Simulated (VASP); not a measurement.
Set up this calculation in VASP 6.6.1, as the native input.

- Task: relaxation of the atoms
- Functional: revPBE
- Dispersion: D3(BJ)
- Potentials or basis: VASP PAW PBE potentials, release 64 (Os, Ru_pv)
- Cutoff: 520 eV
- k mesh: 8 × 8 × 1
- Occupations: fermi-dirac, width 0.05 eV
- Spin: no spin polarisation
- Dipole correction: yes
- Atoms held fixed (from 0): [0, 4, 1]
- Further INCAR settings: ALGO = Normal; EDIFF = 1e-07; IBRION = 2; EDIFFG = -0.01; NSW = 60

The structure of Os4Ru3 lies in POSCAR:

```
Os4Ru3
1.0
    2.7270104592      0.0000000000      0.0000000000
   -1.3635052296      2.3616603341      0.0000000000
    0.0000000000      0.0000000000     27.9009601800
Os Ru
4 3
Selective dynamics
Direct
    0.6666666700      0.3333333400      0.2688079533  F F F
    0.6666666700      0.3333333400      0.4229359844  F F F
    0.6666666700      0.3333333400      0.5770640156  T T T
    0.6666666700      0.3333333400      0.7311920467  T T T
    0.3333333300      0.6666666600      0.3458719688  F F F
    0.3333333300      0.6666666600      0.5000000000  T T T
    0.3333333300      0.6666666600      0.6541280312  T T T
```

One way to write it, as run:

INCAR

```
  PREC = Accurate
  ENCUT = 520
  EDIFF = 1E-7
  ISMEAR = -1
  SIGMA = 0.05
  LREAL = False
  LASPH = True
  NELM = 100
  ALGO = Normal
  ISIF = 2
  LWAVE = False
  LCHARG = False
  LDIPOL = True
  IDIPOL = 3
  DIPOL = 0.5 0.5 0.500
  GGA = RE
  IVDW = 12
  IBRION = 2
  NSW = 60
  EDIFFG = -0.01
```

KPOINTS

```
regular mesh
0
Gamma
  8 8 1
```

Potentials or basis: VASP PAW PBE potentials, release 64 (Os, Ru_pv).

Launch:

```console
$ cat potpaw_PBE.64/Os/POTCAR potpaw_PBE.64/Ru_pv/POTCAR > POTCAR
$ mpirun -np 1 vasp_std > vasp.out
```

It gave:

```json
{
 "Energy gained by relaxing": "4.7 meV/atom",
 "Ionic steps": "14",
 "Band gap on the k mesh": "none (metal or under the smearing width)",
 "Dispersion energy per atom": "-1.012 eV"
}
```

Run time: 22 min on 1 thread of Intel(R) Xeon(R) Platinum 8488C (Sapphire Rapids) (shared host), peak memory 0.33 GiB.
